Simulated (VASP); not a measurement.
# MgCd3 (Pm-3m) in VASP: notebook, part 2 of 2

VASP 6.6.1.

## (3) Single point, r2SCAN+D3(BJ)

File POSCAR:

```
MgCd3
1.0
    8.7899644400      0.0000000000      0.0000000000
    0.0000000000      8.7899644400      0.0000000000
    0.0000000000      0.0000000000      4.3949822200
Mg Cd
4 12
Direct
    0.0000000000      0.0000000000      0.0000000000
    0.0000000000      0.5000000000      0.0000000000
    0.5000000000      0.0000000000      0.0000000000
    0.5000000000      0.5000000000      0.0000000000
    0.2500000000      0.2500000000      0.0000000000
    0.2500000000      0.0000000000      0.5000000000
    0.0000000000      0.2500000000      0.5000000000
    0.2500000000      0.7500000000      0.0000000000
    0.2500000000      0.5000000000      0.5000000000
    0.0000000000      0.7500000000      0.5000000000
    0.7500000000      0.2500000000      0.0000000000
    0.7500000000      0.0000000000      0.5000000000
    0.5000000000      0.2500000000      0.5000000000
    0.7500000000      0.7500000000      0.0000000000
    0.7500000000      0.5000000000      0.5000000000
    0.5000000000      0.7500000000      0.5000000000
```

File INCAR.step1:

```
SYSTEM = MgCd3
ALGO     = Normal         ! electronic algorithm
EDIFF    = 1E-5           ! SCF threshold, eV
ENCUT    = 660            ! plane-wave cutoff, eV
GGA      = PE             ! functional
GGA_COMPAT= .False.      
ISMEAR   = -1             ! smearing method
LASPH    = .True.         ! aspherical terms in the spheres
LCHARG   = .False.        ! write CHGCAR
LREAL    = .False.        ! projectors in reciprocal space
LWAVE    = .True.         ! write WAVECAR
NBANDS   = 90             ! bands
NELM     = 120            ! most SCF steps
PREC     = Accurate       ! precision mode
SIGMA    = 0.1            ! smearing width, eV
```

File INCAR.step2:

```
SYSTEM = MgCd3
ALGO     = Normal         ! electronic algorithm
EDIFF    = 1E-6           ! SCF threshold, eV
ENCUT    = 660            ! plane-wave cutoff, eV
GGA_COMPAT= .False.      
ISIF     = 2              ! what is computed and relaxed
ISMEAR   = -1             ! smearing method
ISTART   = 1            
IVDW     = 12             ! dispersion correction
LASPH    = .True.         ! aspherical terms in the spheres
LCHARG   = .False.        ! write CHGCAR
LMIXTAU  = .True.       
LREAL    = .False.        ! projectors in reciprocal space
LWAVE    = .False.        ! write WAVECAR
METAGGA  = R2SCAN         ! meta-GGA
NBANDS   = 90             ! bands
NELM     = 120            ! most SCF steps
PREC     = Accurate       ! precision mode
SIGMA    = 0.1            ! smearing width, eV
VDW_A1   = 0.49484001   
VDW_A2   = 5.73083694   
VDW_S6   = 1.0          
VDW_S8   = 0.78981345
```

File KPOINTS:

```
k-points
0
Gamma
  2 2 4
  0 0 0
```

Potentials or basis: VASP PAW PBE potentials, release 64 (Mg, Cd).

Started as:

```bash
cat potpaw_PBE.64/Mg/POTCAR potpaw_PBE.64/Cd/POTCAR > POTCAR
cp INCAR.step1 INCAR
mpirun -np 1 vasp_std > vasp.out
cp INCAR.step2 INCAR
mpirun -np 1 vasp_std > vasp.out
```

OUTCAR:

```text
SYSTEM = MgCd3
   EDIFF = 1E-6
   ENCUT = 660
   ISIF = 2
   ISMEAR = -1
   ISTART = 1
   IVDW = 12
   LASPH = .True.
   LREAL = .False.
   METAGGA = R2SCAN
   NELM = 120
   PREC = Accurate
 IVDW          = 12

 ion  position               nearest neighbor table
   1  0.000  0.000  0.000-   5 3.11   6 3.11   7 3.11   8 3.11  10 3.11  11 3.11  12 3.11  14 3.11
                             6 3.11   7 3.11  10 3.11  12 3.11
   2  0.000  0.500  0.000-   5 3.11   7 3.11   8 3.11   9 3.11  10 3.11  11 3.11  14 3.11  15 3.11
                             7 3.11   9 3.11  10 3.11  15 3.11
   3  0.500  0.000  0.000-   5 3.11   6 3.11   8 3.11  11 3.11  12 3.11  13 3.11  14 3.11  16 3.11
                             6 3.11  12 3.11  13 3.11  16 3.11
   4  0.500  0.500  0.000-   5 3.11   8 3.11   9 3.11  11 3.11  13 3.11  14 3.11  15 3.11  16 3.11
                             9 3.11  13 3.11  15 3.11  16 3.11
   5  0.250  0.250  0.000-   1 3.11   2 3.11   3 3.11   4 3.11   6 3.11   7 3.11   9 3.11  13 3.11
                             6 3.11   7 3.11   9 3.11  13 3.11
   6  0.250  0.000  0.500-   1 3.11   3 3.11   5 3.11   7 3.11   8 3.11  10 3.11  13 3.11  16 3.11
                             1 3.11   3 3.11   5 3.11   8 3.11
   7  0.000  0.250  0.500-   1 3.11   2 3.11   5 3.11   6 3.11   9 3.11  11 3.11  12 3.11  15 3.11
                             1 3.11   2 3.11   5 3.11  11 3.11
   8  0.250  0.750  0.000-   1 3.11   2 3.11   3 3.11   4 3.11   6 3.11   9 3.11  10 3.11  16 3.11
                             6 3.11   9 3.11  10 3.11  16 3.11
   9  0.250  0.500  0.500-   2 3.11   4 3.11   5 3.11   7 3.11   8 3.11  10 3.11  13 3.11  16 3.11
                             2 3.11   4 3.11   5 3.11   8 3.11
  10  0.000  0.750  0.500-   1 3.11   2 3.11   6 3.11   8 3.11   9 3.11  12 3.11  14 3.11  15 3.11
                             1 3.11   2 3.11   8 3.11  14 3.11
  11  0.750  0.250  0.000-   1 3.11   2 3.11   3 3.11   4 3.11   7 3.11  12 3.11  13 3.11  15 3.11
                             7 3.11  12 3.11  13 3.11  15 3.11
  12  0.750  0.000  0.500-   1 3.11   3 3.11   7 3.11  10 3.11  11 3.11  13 3.11  14 3.11  16 3.11
                             1 3.11   3 3.11  11 3.11  14 3.11
  13  0.500  0.250  0.500-   3 3.11   4 3.11   5 3.11   6 3.11   9 3.11  11 3.11  12 3.11  15 3.11
                             3 3.11   4 3.11   5 3.11  11 3.11
  14  0.750  0.750  0.000-   1 3.11   2 3.11   3 3.11   4 3.11  10 3.11  12 3.11  15 3.11  16 3.11
                            10 3.11  12 3.11  15 3.11  16 3.11
  15  0.750  0.500  0.500-   2 3.11   4 3.11   7 3.11  10 3.11  11 3.11  13 3.11  14 3.11  16 3.11
                             2 3.11   4 3.11  11 3.11  14 3.11
  16  0.500  0.750  0.500-   3 3.11   4 3.11   6 3.11   8 3.11   9 3.11  12 3.11  14 3.11  15 3.11
                             3 3.11   4 3.11   8 3.11  14 3.11

  LATTYP: Found a simple tetragonal cell.
 ALAT       =     8.7899644400
 C/A-ratio  =     0.5000000000

  Lattice vectors:

 A1 = (   8.7899644400,   0.0000000000,   0.0000000000)
 A2 = (   0.0000000000,   8.7899644400,   0.0000000000)
 A3 = (   0.0000000000,   0.0000000000,   4.3949822200)

Analysis of symmetry for initial positions (statically):
=====================================================================
 Subroutine PRICEL returns following result:

  LATTYP: Found a simple cubic cell.
 ALAT       =     4.3949822200

  Lattice vectors:

 A1 = (   4.3949822200,   0.0000000000,   0.0000000000)
 A2 = (   0.0000000000,   4.3949822200,   0.0000000000)
 A3 = (   0.0000000000,   0.0000000000,   4.3949822200)

   4 primitive cells build up your supercell.

 Routine SETGRP: Setting up the symmetry group for a
 simple tetragonal supercell.

 Subroutine GETGRP returns: Found 16 space group operations
 (whereof 16 operations were pure point group operations)
[... 99 lines left out ...]
   dimension x,y,z NGX =    80 NGY =   80 NGZ =   40
   dimension x,y,z NGXF=   160 NGYF=  160 NGZF=   80
   ions per type =               4  12
   NGX,Y,Z   is equivalent  to a cutoff of  15.13, 15.13, 15.13 a.u.
   NGXF,Y,Z  is equivalent  to a cutoff of  30.26, 30.26, 30.26 a.u.
 SYSTEM =  MgCd3
   PREC   = accura    normal or accurate (medium, high low for compatibility)
   ISTART =      1    job   : 0-new  1-cont  2-samecut
   ICHARG =      0    charge: 1-file 2-atom 10-const
   ISPIN  =      1    spin polarized calculation?
   LNONCOLLINEAR =      F non collinear calculations
   LSORBIT =      F    spin-orbit coupling
   LASPH  =      T    aspherical Exc in radial PAW
   ENCUT  =  660.0 eV  48.51 Ry    6.96 a.u.  18.41 18.41  9.21*2*pi/ulx,y,z
   NELM   =    120;   NELMIN=  2; NELMDL=  0     # of ELM steps
   EDIFF  = 0.1E-05   stopping-criterion for ELM
   LREAL  =      F    real-space projection
   EDIFFG = 0.1E-04   stopping-criterion for IOM
   NSW    =      0    number of steps for IOM
   IBRION =     -1    ionic relax: 0-MD 1-quasi-New 2-CG
   NFREE  =      0    steps in history (QN), initial steepest desc. (CG)
   ISIF   =      2    stress and relaxation
   ISYM   =      2    0-nonsym 1-usesym 2-fastsym
   POTIM  = 0.5000    time-step for ionic-motion
   TEBEG  =    0.0;   TEEND  =   0.0 temperature during run
   PSTRESS=    0.0 pullay stress
   NELECT =     152.0000    total number of electrons
   NUPDOWN=      -1.0000    fix difference up-down
   EMIN   =  10.00;   EMAX   =-10.00  energy-range for DOS
   EFERMI =   0.00;   METHOD = LEGACY
   ISMEAR =    -1;   SIGMA  =   0.10  broadening in eV -4-tet -1-fermi 0-gaus
   EFERMI_NEDOS =   21; number of points for ismear=-14 and -15
   IALGO  =     38    algorithm
   IMIX   =      4    mixing-type and parameters
     AMIX     =   0.40;   BMIX     =  1.00
     AMIX_MAG =   1.60;   BMIX_MAG =  1.00
  volume/ion in A,a.u.               =      21.22       143.22
  Fermi-wavevector in a.u.,A,eV,Ry     =   1.252311  2.366525 21.337788  1.568283
  Thomas-Fermi vector in A             =   2.386217
   LORBIT       =      0    0 simple, 1 ext, 2 COOP (PROOUT), +10 PAW based schemes
   METAGGA = R2SCAN    functional components
   LHFCALC =     F    Hartree Fock is set to
   AEXX    =    0.0000 exact exchange contribution
   IVDW    =    12    specifies the selected vdW correction
   LEPSILON=     F    determine dielectric tensor
   LRPA    =     F    only Hartree local field effects (RPA)
 non-spin polarized calculation
  energy-cutoff  :      660.00
  volume of cell :      339.57
 maximum number of plane-waves:     13130
 NGX is ok and might be reduce to    80
   NGX = 37   NGY = 37   NGZ = 19

 number of electron     152.0000000 magnetization

 Free energy of the ion-electron system (eV)
  ---------------------------------------------------
  ext. energy  EPLUGINS =         0.00000000
  ---------------------------------------------------
  free energy    TOTEN  =      -259.10142368 eV

  energy without entropy =     -258.90447580  energy(sigma->0) =     -259.00294974

 E-fermi :   3.0472     XC(G=0): -11.3404

 val. band max:        3.0432932666   @ k =   0.5000   0.5000   0.5000
 cond. band min:       3.4053399169   @ k =   0.0000   0.0000   0.5000
 fundamental gap:      0.3620466503
 Fermi energy:         3.0471623583

 k-point     1 :       0.0000    0.0000    0.0000
  band No.  band energies     occupation
      1      -7.1860      2.00000
      2      -7.0471      2.00000
      3      -7.0471      2.00000
      4      -7.0471      2.00000
      5      -6.9462      2.00000
      6      -6.9462      2.00000
[... 808 lines left out ...]
     87       6.6392      0.00000
     88       6.6392      0.00000
 [bands above 88 left out]

------------------------ aborting loop because EDIFF is reached ----------------------------------------

 Edisp (eV)   -3.10149

 E8    (eV) :    -1.0836

  FORCE on cell =-STRESS in cart. coord.  units (eV):
  Direction    XX          YY          ZZ          XY          YZ          ZX
  --------------------------------------------------------------------------------------
  -------------------------------------------------------------------------------------
  Total      -3.66826    -3.66826    -3.66825    -0.00000     0.00000     0.00000
  in kB     -17.30771   -17.30771   -17.30766    -0.00000     0.00000     0.00000
  external pressure =      -17.31 kB  Pullay stress =        0.00 kB

 VOLUME and BASIS-vectors are now :
 -----------------------------------------------------------------------------
  energy-cutoff  :      660.00
  volume of cell :      339.57
      direct lattice vectors                 reciprocal lattice vectors
     8.789964440  0.000000000  0.000000000     0.113766103  0.000000000  0.000000000
     0.000000000  8.789964440  0.000000000     0.000000000  0.113766103  0.000000000
     0.000000000  0.000000000  4.394982220     0.000000000  0.000000000  0.227532206

 POSITION                                       TOTAL-FORCE (eV/Angst)
 -----------------------------------------------------------------------------------
      0.00000      0.00000      0.00000         0.000000      0.000000      0.000000
      0.00000      4.39498      0.00000         0.000000      0.000000      0.000000
      4.39498      0.00000      0.00000         0.000000      0.000000      0.000000
      4.39498      4.39498      0.00000         0.000000      0.000000      0.000000
      2.19749      2.19749      0.00000        -0.000000      0.000000     -0.000000
      2.19749      0.00000      2.19749         0.000000     -0.000000      0.000000
[... 8 lines left out ...]
      6.59247      4.39498      2.19749         0.000000     -0.000000      0.000000
      4.39498      6.59247      2.19749        -0.000000      0.000000     -0.000000
 -----------------------------------------------------------------------------------
    total drift:                               -0.000000      0.000000     -0.000000

  FREE ENERGIE OF THE ION-ELECTRON SYSTEM (eV)
  ---------------------------------------------------
  free  energy   TOTEN  =      -262.2029166885 eV

  energy  without entropy=     -262.0059688087  energy(sigma->0) =     -262.10444275
```

Run time: 27 min. Hardware: 1 thread of Intel Xeon Platinum 8488C (Sapphire Rapids), shared host; peak memory 0.72 GiB.

What came out:

```
Free energy                : -262.2029 eV
Pressure                   : -1.7 GPa
Band gap on the k mesh     : zero (bands 76 and 77 overlap by 3.36 eV)
Dispersion energy per atom : -0.194 eV
```

Caveat: three body term missing; the PAW data sets were made with another functional, which shifts forces and pressure a little.

The gap in the log of VASP goes by the Fermi energy; the results here count the filled bands.